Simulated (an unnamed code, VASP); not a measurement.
**GePt: VASP beside the unnamed code**

Aim: how closely do two programs agree when they are given the same cell, functional and k mesh? The structure shown comes from an earlier run, which isn't shown and may have moved the atoms alone.

Program: the unnamed code. Level of theory: plane waves, with VASP 6.6.1 beside it; LDA. Results are calculated unless marked as measured.

**1. The structure**

It takes space group Pnma (No. 62, orthorhombic). Conventional cell: a = 5.782 Å, b = 3.640 Å, c = 6.019 Å, α = 90.00°, β = 90.00°, γ = 90.00°. Ge has 6 Pt at 2.47 to 2.65 Å nearest. Pt has 6 Ge at 2.47 to 2.65 Å nearest. Farther neighbours are not listed.

**2. The unnamed code: elastic constants, LDA**

The unnamed code runs on its default PAW (the set named soft_2) files.

Elastic constants are differences of stresses under small strains, so they test the stress and the mesh.

Input file input.yaml:

```yaml
crystal:
  lattice:
    - [5.7819802754, 0.0, 0.0]
    - [0.0, 3.6402004109, 0.0]
    - [0.0, 0.0, 6.0194725251]
  atoms:
    - { symbol: Ge, position: [0.1857992261, 0.25, 0.5859618223] }
    - { symbol: Ge, position: [0.3142007739, 0.75, 0.0859618223] }
    - { symbol: Ge, position: [0.6857992261, 0.25, 0.9140381777] }
    - { symbol: Ge, position: [0.8142007739, 0.75, 0.4140381777] }
    - { symbol: Pt, position: [1.0001253329, 0.25, 0.1911705457] }
    - { symbol: Pt, position: [0.4998746671, 0.75, 0.6911705457] }
    - { symbol: Pt, position: [0.5001253329, 0.25, 0.3088294543] }
    - { symbol: Pt, position: [-0.0001253329, 0.75, 0.8088294543] }
kpoints:
  mp_grid: { grid: [4, 4, 2] }
hamiltonian:
  xc: lda
scf:
  occupations: { method: gaussian, width: 0.1 }
output:
  forces: true
  stress: true
  eigenvalues: true
elastic:
  mode: relaxed_ion
  stencil: two_point
```

Launch:

```sh
$ dft run input.yaml --threads 8 --pin off --max-ram 16384MiB --backend cpu --events-out ev --progress --plain --runs-dir out
```

Numbers of over 12 decimals in the logs are rounded to 6 here.

What it wrote:

```text
Engine: dft, aarch64-unknown-linux-gnu
Pseudopotentials: kind: paw
Pseudopotential: Ge, paw, valence charge 14, recommended cutoff 420 eV (normal), Ge.paw
Pseudopotential: Pt, paw, valence charge 18, recommended cutoff 420 eV (normal), Pt.paw
Functional definition: SPW92
  exchange = slater_x
  correlation = pw_c
Crystal: 8 atoms, lattice volume = 126.695 Å³
Basis set: ecut = 420 eV, 2475 PW (Γ)
Bands: 77, of which v1, the nominal top of the filled ones, is band 64 counted from 1 (63 counted from 0)
Symmetry: 8 space group operations
Space group: Pnma (ITA 62), of the structure as read, at distance tolerance 5.0e-5 Å
k-points: 18 of 32
Non-local potential: Ge, projectors of the file, l = 0: 2, l = 1: 2, l = 2: 3, l = 3: 1
Non-local potential: Pt, projectors of the file, l = 0: 3, l = 1: 2, l = 2: 2, l = 3: 1
PAW form: soft (Blöchl's): semilocal exchange-correlation on the pseudo side does not see the compensation charge
PAW frozen core: Ge, regenerated for the run's functional, and the local potential with it (the file was generated under x = pbe(κ = 0.804, μ = 0.219515), c = pbe(β = 0.066725))
PAW frozen core: Pt, regenerated for the run's functional, and the local potential with it (the file was generated under x = pbe(κ = 0.804, μ = 0.219515), c = pbe(β = 0.066725))
PAW one-centre angular grid: Ge, 590 points (default); XC on 64 Gauss nodes
PAW one-centre angular grid: Pt, 590 points (default); XC on 64 Gauss nodes
Initial density: superposition of atomic densities (neutral atoms: chi_scale 0, normalization atom), corrected by the library's trained network
Initial wavefunctions: pseudopotential atomic-orbital guess
Functional: x = slater, c = lda
SCF iter   1: F=—  HF=-65846.761432 eV  |F-HF|=—  |Δ(HF+E_count)|=         —  Δρ=7.13e-3  dr2=3.63e-2  ethr=1.77e-3  ⟨swp⟩=5.2  Hψ=4593  notcnv=0  defer=19
preconditioner: auto → Resta (q_TF=auto, 2.733 Å⁻¹)  ε∞=4.4  [insulator: Δε(μ)=0.242 eV  Ē_g=17.528 eV  σ=0.100 eV  W_gap=0.90  n_scr=42 (ndim 8)  ℏωp=32.3 eV  f_vac=0.001  D(μ)=0.61/eV (n_scr^D=0)  ε∞_Penn≈4.4]
SCF iter   2: F=—  HF=-65846.754209 eV  |F-HF|=—  |Δ(HF+E_count)|=   7.22e-3  Δρ=3.54e-3  dr2=1.06e-2  ethr=2.83e-5  ⟨swp⟩=2.0  Hψ=2224  notcnv=0  defer=19
SCF iter   3: F=—  HF=-65846.751674 eV  |F-HF|=—  |Δ(HF+E_count)|=   2.54e-3  Δρ=8.74e-4  dr2=5.10e-4  ethr=8.28e-6  ⟨swp⟩=2.1  Hψ=1810  notcnv=0  defer=19
SCF iter   4: F=—  HF=-65846.751355 eV  |F-HF|=—  |Δ(HF+E_count)|=   3.19e-4  Δρ=2.15e-4  dr2=5.36e-5  ethr=3.98e-7  ⟨swp⟩=2.2  Hψ=2234  notcnv=0  defer=19
SCF iter   5: F=—  HF=-65846.751340 eV  |F-HF|=—  |Δ(HF+E_count)|=   1.47e-5  Δρ=4.83e-5  dr2=2.76e-6  ethr=4.19e-8  ⟨swp⟩=2.0  Hψ=2112  notcnv=0  defer=19
SCF iter   6: F=—  HF=-65846.751340 eV  |F-HF|=—  |Δ(HF+E_count)|=   4.53e-8  Δρ=8.38e-6  dr2=6.74e-8  ethr=2.16e-9  ⟨swp⟩=2.0  Hψ=2120  notcnv=0  defer=19
SCF iter   7: F=—  HF=-65846.751340 eV  |F-HF|=—  |Δ(HF+E_count)|=   2.49e-9  Δρ=1.61e-6  dr2=3.50e-9  ethr=5.26e-11  ⟨swp⟩=2.4  Hψ=2448  notcnv=0  defer=19
SCF iter   8: F=—  HF=-65846.751340 eV  |F-HF|=—  |Δ(HF+E_count)|=  8.73e-11  Δρ=3.51e-7  dr2=1.50e-10  ethr=2.74e-12  ⟨swp⟩=2.4  Hψ=1762  notcnv=0  defer=19
SCF iter   9: F=—  HF=-65846.751340 eV  |F-HF|=—  |Δ(HF+E_count)|=  4.37e-11  Δρ=5.23e-8  dr2=2.44e-12  ethr=1.17e-13 (applied; sched 1.00e-12)  ⟨swp⟩=2.0  Hψ=2073  notcnv=0  defer=28
SCF iter  10: F=—  HF=-65846.751340 eV  |F-HF|=—  |Δ(HF+E_count)|=  1.46e-11  Δρ=1.06e-8  dr2=1.14e-13  ethr=1.91e-15 (applied; sched 1.00e-12)  ⟨swp⟩=3.0  Hψ=2428  notcnv=0  defer=110
SCF iter  11: F=-65846.751340 eV  HF=-65846.751340 eV  |F-HF|=2.91e-11  |Δ(HF+E_count)|=  2.91e-11  Δρ=2.25e-9  dr2=4.35e-15  ethr=1.00e-12  ⟨swp⟩=7.3  Hψ=4795  notcnv=0
SCF 1 converged in 11 iterations: F = -65846.751340 eV  dr2 = 4.35e-15
  greatest PAW one-centre occupation: 1.000 electrons in one spin orbital (limit 2), on the Pt atom at site 7 (counted from 0), in its partial waves of l = 0
relax step   1: F+E_penalty+E_count = -65846.75134038 eV  Δ(F+E_penalty+E_count) = +0.000e0 eV  max|allowed force component| = 1.728e-3 eV/Å  Δτ_max = 0.0000 Å  (11 SCF iters, accepted)
Initial density: handed on by an earlier stage of this run
Initial wavefunctions: pseudopotential atomic-orbital guess (no wavefunctions were taken with the density)
iter 1 solved again at ethr=5.07e-6 eV; its pass at ethr=3.10e-3 eV (dr2=6.49e-3 eV) is discarded
SCF iter   1: F=—  HF=-65846.753989 eV  |F-HF|=—  |Δ(HF+E_count)|=         —  Δρ=3.18e-3  dr2=6.17e-3  ethr=5.07e-6  ⟨swp⟩=2.3  Hψ=6613  notcnv=0
preconditioner: auto → Resta (q_TF=auto, 2.733 Å⁻¹)  ε∞=4.4  [insulator: Δε(μ)=0.230 eV  Ē_g=17.542 eV  σ=0.100 eV  W_gap=0.89  n_scr=42 (ndim 8)  ℏωp=32.3 eV  f_vac=0.001  D(μ)=0.71/eV (n_scr^D=0)  ε∞_Penn≈4.4]
[...]
E_hartree    = 6117.334102
  E_xc         = -1349.768587
  E_vxc        = -1481.325773  (∫ρ·V_xc dr)
  E_paw        = -44479.835048  (= ΣΔE_a)
  E_vpaw       = -2453.777451  (= ΣTr[D̂ρ^β])
  E_aug_tail   = 0.001845  (compensation charges beyond the density's cutoff)
  E_ewald      = -16782.750358
  E_core_change = 9.488783  (= ΣΔE_core)
  E_smearing   = -0.003408  (= −TS)
  E_closure    = -0.000000  (closes the sum)
  Σ components = -65846.751342   (vs F -65846.751342, Δ=0.00e0)
--- Forces (eV/Å), atoms counted from 1 ---
  atom   1  Ge     0.00000656    -0.00000000     0.00001246
  atom   2  Ge    -0.00000656     0.00000000     0.00001246
  atom   3  Ge     0.00000656    -0.00000000    -0.00001246
  atom   4  Ge    -0.00000656     0.00000000    -0.00001246
  atom   5  Pt     0.00000042     0.00000000    -0.00000369
  atom   6  Pt    -0.00000042    -0.00000000    -0.00000369
  atom   7  Pt     0.00000042     0.00000000     0.00000369
  atom   8  Pt    -0.00000042    -0.00000000     0.00000369
  max |Σ_I F_I| component: 6.94e-18 eV/Å
--- Stress (GPa, compression-positive) ---
        0.019568       0.000000       0.000000
        0.000000       0.005900      -0.000000
        0.000000      -0.000000       0.007960
  P = ⅓ Tr σ = 0.0111 GPa (0.111 kbar)
--- Band table (eV; the first three rows and the last of 18) ---
  k-point 0: bands = [... 60 lower, 15.4747, 16.5254, 16.6716, 16.9593, 18.5740, 18.9970, 21.2141, 21.3288, ... 9 higher]
  k-point 1: bands = [... 60 lower, 16.0485, 16.0485, 18.0199, 18.0199, 19.2787, 19.2787, 19.9969, 19.9969, ... 9 higher]
  k-point 2: bands = [... 60 lower, 15.6512, 16.8904, 17.0057, 17.3496, 18.5969, 18.9927, 19.0112, 20.0915, ... 9 higher]
  k-point 17: bands = [... 60 lower, 15.5468, 15.5468, 15.5468, 15.5468, 20.5506, 20.5506, 20.5506, 20.5506, ... 9 higher]
--- Elastic constants: 6 strain directions × 2 members + reference (group order 8) ---
  dense FFT box of the reference and of every strained cell: 40×25×45
  strains applied: 11, 22, 33, 23, 13, 12; error gains: componentwise 1.00 (the most a stress slope's error grows in a printed constant), spectral 1.00 (1 for all six strains in a standard setting)
  reference relaxed by the batch: 5 steps; max|allowed force component| 1.73e-3 eV/Å at the deck's positions, 1.25e-5 at the last accepted step, 1.25e-5 by the solve of record
  largest displacement 3.1e-4 Å; the constants are those of the deck's cell at these positions:
  atoms:
    - { symbol: Ge, position: [0.185753, 0.250000, 0.585988] }
    - { symbol: Ge, position: [0.314247, 0.750000, 0.085988] }
    - { symbol: Ge, position: [0.685753, 0.250000, 0.914012] }
    - { symbol: Ge, position: [0.814247, 0.750000, 0.414012] }
    - { symbol: Pt, position: [1.000088, 0.250000, 0.191136] }
    - { symbol: Pt, position: [0.499912, 0.750000, 0.691136] }
    - { symbol: Pt, position: [0.500088, 0.250000, 0.308864] }
    - { symbol: Pt, position: [-8.769843779152017e-5, 0.750000, 0.808864] }
  C = ∂σ_k/∂η_j (tension-positive GPa; Voigt order 11 22 33 23 13 12):
       266.960    148.256    129.689      0.000     -0.000     -0.000
       148.292    231.927    144.512      0.000      0.000      0.000
       129.569    144.475    257.741     -0.000      0.000     -0.000
        -0.000      0.000     -0.000     92.285      0.000      0.000
        -0.000      0.000      0.000     -0.000     94.653     -0.000
        -0.000      0.000     -0.000      0.000     -0.000     69.265
  reference stress σ⁰ (GPa):     -0.020     -0.006     -0.008      0.000     -0.000     -0.000
  C* (energy form; C + prestress term) asymmetry max|C*_kj − C*_jk| = 1.077e-1 GPa — a small one proves nothing (zero by symmetry where the batch's group is 432, −43m or m−3m); a large one is finite-difference/SCF noise where every solve meets its electron count
  moduli (Voigt/Reuss/Hill, GPa): K = 177.94/177.71/177.82   G = 73.52/68.37/70.95   E = 187.86   ν = 0.324
  mechanically stable: yes (min eigenvalue of sym C = 69.27 GPa)
  strain η (Voigt 11):  stress-route row diagonal C_11 = 266.96 GPa, energy-path curvature d²(F+E_count+ΔE)/dδ²/Ω₀ = 266.89 GPa
         δ    σ_11 (GPa)             F (eV)   n_scf  n_hpsi   n_pw
    -2.000e-3      -0.5568      -65846.7508874       6   15010   2504   relax 3 steps, max|allowed force component| 3.09e-5 eV/Å
     2.000e-3       0.5110      -65846.7509385       6   14947   2504   relax 3 steps, max|allowed force component| 7.02e-6 eV/Å
  strain η (Voigt 22):  stress-route row diagonal C_22 = 231.93 GPa, energy-path curvature d²(F+E_count+ΔE)/dδ²/Ω₀ = 231.55 GPa
         δ    σ_22 (GPa)             F (eV)   n_scf  n_hpsi   n_pw
    -2.000e-3      -0.4742      -65846.7509351       6   15113   2504   relax 4 steps, max|allowed force component| 5.87e-6 eV/Å
     2.000e-3       0.4535      -65846.7509721       6   15245   2504   relax 4 steps, max|allowed force component| 6.36e-6 eV/Å
  strain η (Voigt 33):  stress-route row diagonal C_33 = 257.74 GPa, energy-path curvature d²(F+E_count+ΔE)/dδ²/Ω₀ = 256.81 GPa
         δ    σ_33 (GPa)             F (eV)   n_scf  n_hpsi   n_pw
    -2.000e-3      -0.5255      -65846.7509250       6   15077   2504   relax 3 steps, max|allowed force component| 3.59e-5 eV/Å
     2.000e-3       0.5055      -65846.7509682       6   14971   2504   relax 3 steps, max|allowed force component| 4.22e-5 eV/Å
  strain η (Voigt 23):  stress-route row diagonal C_44 = 92.29 GPa, energy-path curvature d²(F+E_count+ΔE)/dδ²/Ω₀ = 91.67 GPa
         δ    σ_23 (GPa)             F (eV)   n_scf  n_hpsi   n_pw
    -2.000e-3      -0.1846      -65846.7511909       6   15206   2504   relax 4 steps, max|allowed force component| 3.43e-6 eV/Å
     2.000e-3       0.1846      -65846.7511909       6   15082   2504   relax 4 steps, max|allowed force component| 2.10e-5 eV/Å
  strain η (Voigt 13):  stress-route row diagonal C_55 = 94.65 GPa, energy-path curvature d²(F+E_count+ΔE)/dδ²/Ω₀ = 93.95 GPa
         δ    σ_13 (GPa)             F (eV)   n_scf  n_hpsi   n_pw
    -2.000e-3      -0.1893      -65846.7511952       6   14971   2504   relax 5 steps, max|allowed force component| 6.01e-6 eV/Å
     2.000e-3       0.1893      -65846.7511952       6   14923   2504   relax 4 steps, max|allowed force component| 1.63e-5 eV/Å
  strain η (Voigt 12):  stress-route row diagonal C_66 = 69.27 GPa, energy-path curvature d²(F+E_count+ΔE)/dδ²/Ω₀ = 68.73 GPa
         δ    σ_12 (GPa)             F (eV)   n_scf  n_hpsi   n_pw
    -2.000e-3      -0.1385      -65846.7512183       6   16633   2504   relax 4 steps, max|allowed force component| 3.90e-6 eV/Å
     2.000e-3       0.1385      -65846.7512183       6   16491   2504   relax 3 steps, max|allowed force component| 4.79e-5 eV/Å
```

Run time: 83 s. Hardware: 8 threads of Arm Neoverse V2, shared host; peak memory 0.84 GiB.

Reading the cycles: dr2 is the Hartree energy of the density residual (eV), the measure of convergence; HF is the Harris–Foulkes estimate of the energy, which meets the free energy F at convergence.

(Continued in part 2 of 2.)

[Lines on the potential files, build, host, timing and source positions are cut from VASP's logs without a mark.]

[Logs are printed without paths, hosts, clocks, repeated set-up lines and the standing remarks that a program may print on its own settings, such as how far it seeks lower states.]

[Hosts, paths, dates, database ids (printed as entryN), source tags and the programs' standing remarks are cut or masked in the printed files.]

[VASP runs that did not converge can be left out without a line of their own.]
